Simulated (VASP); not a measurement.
# Cs2GaAgCl6 (Immm) in VASP: single point with PBEsol

Aim: the single point of Cs2GaAgCl6 with PBEsol.

Everything below comes from runs of VASP 6.6.1. Logs are shortened: lines on timing, memory, paths and dates and some standing lists are left out, and cuts for length are marked.

## Step 1: The cell of the first run

Symmetry: Immm, No. 71, orthorhombic system. Conventional cell: a = 7.171 Å, b = 7.171 Å, c = 10.141 Å, α = 90.00°, β = 90.00°, γ = 90.00°. Cs (site symmetry mm2) has 12 Cl at 3.56 to 3.61 Å and 4 Ga at 4.37 to 4.42 Å and 4 Ag at 4.37 to 4.42 Å within 4.7 Å. Ga (site symmetry mmm) has 6 Cl at 2.39 Å within 3.2 Å. Ag (site symmetry mmm) has 6 Cl at 2.68 Å within 3.5 Å. Within 3.2 Å of Cl (site symmetry m) lie 1 Ga at 2.39 Å and 1 Ag at 2.68 Å. Within 3.2 Å of Cl (site symmetry mm2) lie 1 Ga at 2.39 Å and 1 Ag at 2.68 Å.

## Step 2: Single point, PBEsol (atoms displaced along a vibrational mode)

Contents of INCAR:

```
PREC     = Accurate       # precision mode
ENCUT    = 520            # plane-wave cutoff, eV
EDIFF    = 1E-6           # SCF threshold, eV
ISMEAR   = 0              # smearing method
SIGMA    = 0.05           # smearing width, eV
LREAL    = F              # projectors in reciprocal space
LASPH    = T              # aspherical terms in the spheres
NELM     = 80             # most SCF steps
ALGO     = Normal         # electronic algorithm
ISIF     = 2              # what is computed and relaxed
LWAVE    = F              # write WAVECAR
LCHARG   = F              # write CHGCAR
GGA      = PS             # functional
NBANDS   = 53             # bands
```

Contents of KPOINTS:

```
regular mesh
0
Gamma
  6 6 6
```

Contents of POSCAR:

```
Cs2GaAgCl6
1.0
    0.0000000000      5.0704463550      5.0704463550
    5.0704463550      0.0000000000      5.0704463550
    5.0704463550      5.0704463550      0.0000000000
Cs Ga Ag Cl
2 1 1 6
Direct
    0.7544374792      0.7544374792      0.7455625208
    0.2455625208      0.2455625208      0.2544374792
    0.0000000000      0.0000000000      0.0000000000
    0.5000000000      0.5000000000      0.5000000000
    0.7632318356      0.2367681644      0.2350439094
    0.2359060369      0.2359060369      0.7640939631
    0.2367681644      0.7632318356      0.7649560906
    0.2367681644      0.7632318356      0.2350439094
    0.7632318356      0.2367681644      0.7649560906
    0.7640939631      0.7640939631      0.2359060369
```

Potentials or basis: VASP PAW PBE potentials, release 64 (Cs_sv, Ga_d, Ag, Cl).

Command:

```bash
$ cat potpaw_PBE.64/Cs_sv/POTCAR potpaw_PBE.64/Ga_d/POTCAR potpaw_PBE.64/Ag/POTCAR potpaw_PBE.64/Cl/POTCAR > POTCAR
$ mpirun -np 1 vasp_std > vasp.out
```

OUTCAR:

```text
PREC = Accurate
   ENCUT = 520
   EDIFF = 1E-6
   ISMEAR = 0
   LREAL = F
   LASPH = T
   NELM = 80
   ISIF = 2
   GGA = PS

 ion  position               nearest neighbor table
   1  0.754  0.754  0.746-
   2  0.246  0.246  0.254-
   3  0.000  0.000  0.000-   6 2.39  10 2.39   7 2.39   8 2.39   9 2.39   5 2.39
   4  0.500  0.500  0.500-   6 2.68  10 2.68   7 2.68   8 2.68   9 2.68   5 2.68
   5  0.763  0.237  0.235-   3 2.39   4 2.68
   6  0.236  0.236  0.764-   3 2.39   4 2.68
   7  0.237  0.763  0.765-   3 2.39   4 2.68
   8  0.237  0.763  0.235-   3 2.39   4 2.68
   9  0.763  0.237  0.765-   3 2.39   4 2.68
  10  0.764  0.764  0.236-   3 2.39   4 2.68

  LATTYP: Found a face centered cubic cell.
 ALAT       =    10.1408927100

  Lattice vectors:

 A1 = (   0.0000000000,   5.0704463550,   5.0704463550)
 A2 = (   5.0704463550,   0.0000000000,   5.0704463550)
 A3 = (   5.0704463550,   5.0704463550,   0.0000000000)

Analysis of symmetry for initial positions (statically):
=====================================================================
 Subroutine PRICEL returns:
 Original cell was already a primitive cell.

 Routine SETGRP: Setting up the symmetry group for a
 face centered cubic supercell.

 Subroutine GETGRP returns: Found  8 space group operations
 (whereof  8 operations were pure point group operations)
 out of a pool of 48 trial point group operations.

The static configuration has the point symmetry D_2h.

Analysis of symmetry for dynamics (positions and initial velocities):
=====================================================================
 Subroutine PRICEL returns:
 Original cell was already a primitive cell.

 Routine SETGRP: Setting up the symmetry group for a
 face centered cubic supercell.

 Subroutine GETGRP returns: Found  8 space group operations
 (whereof  8 operations were pure point group operations)
 out of a pool of 48 trial point group operations.

The dynamic configuration has the point symmetry D_2h.

 Subroutine INISYM returns: Found  8 space group operations
 (whereof  8 operations are pure point group operations),
 and found     1 'primitive' translations

----------------------------------------------------------------------------------------

                                     Primitive cell

  volume of cell :     260.7165

  direct lattice vectors                    reciprocal lattice vectors
     0.000000000  5.070446355  5.070446355    -0.098610648  0.098610648  0.098610648
     5.070446355  0.000000000  5.070446355     0.098610648 -0.098610648  0.098610648
     5.070446355  5.070446355  0.000000000     0.098610648  0.098610648 -0.098610648

  length of vectors
     7.170694003  7.170694003  7.170694003     0.170798652  0.170798652  0.170798652

  position of ions in fractional coordinates (direct lattice)
     0.754437479  0.754437479  0.745562521
     0.245562521  0.245562521  0.254437479
     0.000000000  0.000000000  0.000000000
     0.500000000  0.500000000  0.500000000
     0.763231836  0.236768164  0.235043909
     0.235906037  0.235906037  0.764093963
     0.236768164  0.763231836  0.764956091
     0.236768164  0.763231836  0.235043909
     0.763231836  0.236768164  0.764956091
     0.764093963  0.764093963  0.235906037

  ion indices of the primitive-cell ions
   primitive index   ion index
                 1           1
                 2           2
                 3           3
                 4           4
                 5           5
                 6           6
                 7           7
                 8           8
                 9           9
                10          10

----------------------------------------------------------------------------------------

 KPOINTS: regular mesh

Automatic generation of k-mesh.
 Grid dimensions read from file:
 generate k-points for:    6    6    6

 Generating k-lattice:

  Cartesian coordinates                     Fractional coordinates (reciprocal lattice)
    -0.016435108  0.016435108  0.016435108     0.166666667  0.000000000  0.000000000
     0.016435108 -0.016435108  0.016435108     0.000000000  0.166666667  0.000000000
     0.016435108  0.016435108 -0.016435108     0.000000000  0.000000000  0.166666667

  Length of vectors
     0.028466442  0.028466442  0.028466442

  Shift w.r.t. Gamma in fractional coordinates (k-lattice)
     0.000000000  0.000000000  0.000000000

 Subroutine IBZKPT returns following result:
 ===========================================

 Found     46 irreducible k-points:

 Following reciprocal coordinates:
            Coordinates               Weight
  0.000000  0.000000  0.000000      1.000000
  0.166667  0.000000  0.000000      4.000000
  0.000000  0.000000  0.166667      4.000000
  0.333333  0.000000  0.000000      4.000000
  0.000000  0.000000  0.333333      4.000000
  0.500000  0.000000  0.000000      2.000000
[... 16 lines left out ...]
  0.000000 -0.166667  0.166667      8.000000
  0.166667  0.166667  0.333333      2.000000
 [... further k-points ...]
   k-points           NKPTS =     46   k-points in BZ     NKDIM =     46   number of bands    NBANDS=     53
   number of dos      NEDOS =    301   number of ions     NIONS =     10
   total plane-waves  NPLWV = 157464
   dimension x,y,z NGX =    54 NGY =   54 NGZ =   54
   dimension x,y,z NGXF=   108 NGYF=  108 NGZF=  108
   ions per type =               2   1   1   6
   NGX,Y,Z   is equivalent  to a cutoff of  12.52, 12.52, 12.52 a.u.
   NGXF,Y,Z  is equivalent  to a cutoff of  25.04, 25.04, 25.04 a.u.
 SYSTEM =  unknown system
   PREC   = accura    normal or accurate (medium, high low for compatibility)
   ISTART =      0    job   : 0-new  1-cont  2-samecut
   ICHARG =      2    charge: 1-file 2-atom 10-const
   ISPIN  =      1    spin polarized calculation?
   LNONCOLLINEAR =      F non collinear calculations
   LSORBIT =      F    spin-orbit coupling
   LASPH  =      T    aspherical Exc in radial PAW
   ENCUT  =  520.0 eV  38.22 Ry    6.18 a.u.  13.33 13.33 13.33*2*pi/ulx,y,z
   NELM   =     80;   NELMIN=  2; NELMDL= -5     # of ELM steps
   EDIFF  = 0.1E-05   stopping-criterion for ELM
   LREAL  =      F    real-space projection
   EDIFFG = 0.1E-04   stopping-criterion for IOM
   NSW    =      0    number of steps for IOM
   IBRION =     -1    ionic relax: 0-MD 1-quasi-New 2-CG
   NFREE  =      0    steps in history (QN), initial steepest desc. (CG)
   ISIF   =      2    stress and relaxation
   ISYM   =      2    0-nonsym 1-usesym 2-fastsym
   POTIM  = 0.5000    time-step for ionic-motion
   TEBEG  =    0.0;   TEEND  =   0.0 temperature during run
   PSTRESS=    0.0 pullay stress
   NELECT =      84.0000    total number of electrons
   NUPDOWN=      -1.0000    fix difference up-down
   EMIN   =  10.00;   EMAX   =-10.00  energy-range for DOS
   EFERMI =   0.00;   METHOD = LEGACY
   ISMEAR =     0;   SIGMA  =   0.05  broadening in eV -4-tet -1-fermi 0-gaus
   EFERMI_NEDOS =   21; number of points for ismear=-14 and -15
   IALGO  =     38    algorithm
   IMIX   =      4    mixing-type and parameters
     AMIX     =   0.40;   BMIX     =  1.00
     AMIX_MAG =   1.60;   BMIX_MAG =  1.00
  volume/ion in A,a.u.               =      26.07       175.94
  Fermi-wavevector in a.u.,A,eV,Ry     =   1.122307  2.120853 17.137536  1.259573
  Thomas-Fermi vector in A             =   2.258966
   LORBIT       =      0    0 simple, 1 ext, 2 COOP (PROOUT), +10 PAW based schemes
   GGA     = PS    functional components
   LHFCALC =     F    Hartree Fock is set to
   AEXX    =    0.0000 exact exchange contribution
   IVDW    =     0    specifies the selected vdW correction
   LEPSILON=     F    determine dielectric tensor
   LRPA    =     F    only Hartree local field effects (RPA)
 non-spin polarized calculation
 Gauss-broadening in eV      SIGMA  =   0.05
  energy-cutoff  :      520.00
  volume of cell :      260.72
 maximum number of plane-waves:      7046
 NGX is ok and might be reduce to    54
   NGX = 27   NGY = 27   NGZ = 27

 number of electron      84.0000001 magnetization

 Free energy of the ion-electron system (eV)
  ---------------------------------------------------
  ext. energy  EPLUGINS =         0.00000000
  ---------------------------------------------------
  free energy    TOTEN  =       -34.19955982 eV

  energy without entropy =      -34.19955982  energy(sigma->0) =      -34.19955982

 E-fermi :   1.7745     XC(G=0):  -9.2119

 val. band max:        1.4731106001   @ k =   0.0000   0.0000   0.0000
 cond. band min:       2.2024549730   @ k =   0.0000   0.0000   0.0000
 fundamental gap:      0.7293443729
 Fermi energy:         1.7744851417

 k-point     1 :       0.0000    0.0000    0.0000
  band No.  band energies     occupation
      1     -17.9522      2.00000
      2     -17.9166      2.00000
      3     -13.1482      2.00000
      4     -13.1447      2.00000
      5     -13.1447      2.00000
      6     -12.6358      2.00000
[... 45 lines left out ...]
     52       8.2264      0.00000
     53       8.5751      0.00000

 k-point     2 :       0.1667    0.0000    0.0000
  band No.  band energies     occupation
      1     -17.9491      2.00000
      2     -17.9183      2.00000
      3     -13.1472      2.00000
      4     -13.1471      2.00000
      5     -13.1293      2.00000
      6     -12.6358      2.00000
[... 45 lines left out ...]
     52       8.3986      0.00000
     53       8.5930      0.00000

 k-point     3 :       0.0000    0.0000    0.1667
  band No.  band energies     occupation
      1     -17.9491      2.00000
      2     -17.9183      2.00000
      3     -13.1472      2.00000
      4     -13.1471      2.00000
      5     -13.1300      2.00000
      6     -12.6357      2.00000
[... 45 lines left out ...]
     52       8.4118      0.00000
     53       8.5831      0.00000
[... 1065 lines left out ...]
 k-point    23 :       0.0000   -0.1667    0.1667
  band No.  band energies     occupation
      1     -17.9446      2.00000
      2     -17.9209      2.00000
      3     -13.1524      2.00000
      4     -13.1522      2.00000
      5     -13.1007      2.00000
      6     -12.6357      2.00000
[... 45 lines left out ...]
     52       8.5981      0.00000
     53       8.9111      0.00000

 k-point    24 :       0.1667    0.1667    0.3333
  band No.  band energies     occupation
      1     -17.9446      2.00000
      2     -17.9209      2.00000
      3     -13.1522      2.00000
      4     -13.1521      2.00000
      5     -13.1021      2.00000
      6     -12.6357      2.00000
[... 45 lines left out ...]
     52       8.6005      0.00000
     53       8.9009      0.00000

 [... further k-points ...]
[... 5 lines left out ...]
  --------------------------------------------------------------------------------------
  -------------------------------------------------------------------------------------
  Total       -0.0156236     -0.0156236     -0.0128805      0.0866132      0.0000000      0.0000000
  in kB       -0.0960115     -0.0960115     -0.0791544      0.5322629      0.0000000      0.0000000
  external PRESSURE =      -0.0903925 kB  Pullay stress =       0.0000000 kB

 VOLUME and BASIS-vectors are now :
 -----------------------------------------------------------------------------
  energy-cutoff  :      520.00
  volume of cell :      260.72
      direct lattice vectors                 reciprocal lattice vectors
     0.000000000  5.070446355  5.070446355    -0.098610648  0.098610648  0.098610648
     5.070446355  0.000000000  5.070446355     0.098610648 -0.098610648  0.098610648
     5.070446355  5.070446355  0.000000000     0.098610648  0.098610648 -0.098610648

 POSITION                                       TOTAL-FORCE (eV/Angst)
 -----------------------------------------------------------------------------------
      7.60567      7.60567      7.65067         0.000000      0.000000     -0.061475
      2.53522      2.53522      2.49022         0.000000      0.000000      0.061475
      0.00000      0.00000      0.00000        -0.000000      0.000000     -0.000000
      5.07045      5.07045      5.07045         0.000000      0.000000     -0.000000
      2.39230      5.06170      5.07045         0.005373      0.002511     -0.000000
      5.07045      5.07045      2.39230         0.000000      0.000000      0.005028
      7.74859      5.07919      5.07045        -0.005373     -0.002511     -0.000000
      5.06170      2.39230      5.07045         0.002511      0.005373     -0.000000
      5.07919      7.74859      5.07045        -0.002511     -0.005373     -0.000000
      5.07045      5.07045      7.74859         0.000000      0.000000     -0.005028
 -----------------------------------------------------------------------------------
    total drift:                                0.000000      0.000000     -0.000000

  FREE ENERGIE OF THE ION-ELECTRON SYSTEM (eV)
  ---------------------------------------------------
  free  energy   TOTEN  =       -34.1995598177 eV

  energy  without entropy=      -34.1995598177  energy(sigma->0) =      -34.19955982
```

Run time: 20 min. Hardware: 1 thread of Intel Xeon Platinum 8259CL at 2.50GHz (Skylake/Cascade Lake), shared host; peak memory 0.78 GiB.

Results:

```
Free energy            : -34.1996 eV
Pressure               : 0.0 GPa
Largest force          : 0.061 eV/Å
Band gap on the k mesh : 0.73 eV
```

Forces in eV/Å, atoms in the order of the input:
```
Cs   0.000  0.000 -0.061
Cs   0.000  0.000  0.061
Ga   0.000  0.000  0.000
Ag   0.000  0.000  0.000
Cl   0.005  0.003  0.000
Cl   0.000  0.000  0.005
Cl  -0.005 -0.003  0.000
Cl   0.003  0.005  0.000
Cl  -0.003 -0.005  0.000
Cl   0.000  0.000 -0.005
```

Stress tensor (GPa, compression positive):
```
-0.01  0.05  0.00
 0.05 -0.01  0.00
 0.00  0.00 -0.01
```

Levels at points of the mesh, in eV from the valence-band top:
```
           k point  band 38  band 39  band 40  band 41  band 42  band 43  band 44  band 45  band 46  band 47
(0.00, 0.00, 0.00)    -0.79    -0.79    -0.79     0.00     0.00     0.73     5.21     5.22     5.23     5.37
(0.50, 0.00, 0.00)    -1.07    -1.05    -1.05    -0.51    -0.49     2.59     3.74     6.51     6.53     6.58
(0.00, 0.00, 0.50)    -1.06    -1.04    -1.04    -0.52    -0.50     2.58     3.76     6.56     6.57     6.60
(0.50, 0.50, 0.00)    -1.43    -0.90    -0.88    -0.82     0.00     3.41     5.72     6.36     6.36     6.71
(0.00, 0.50, 0.50)    -1.44    -0.89    -0.89    -0.82     0.00     3.41     5.72     6.36     6.36     6.70
```

Caveat: the cell differs from its parent crystal (atoms displaced along a vibrational mode); semilocal functionals underestimate gaps, and a narrow one can read as zero; the PAW data sets were made with another functional, which shifts forces and pressure a little; spin-orbit coupling is left out, which moves the levels of the heavy elements. A k mesh can miss the band edges.
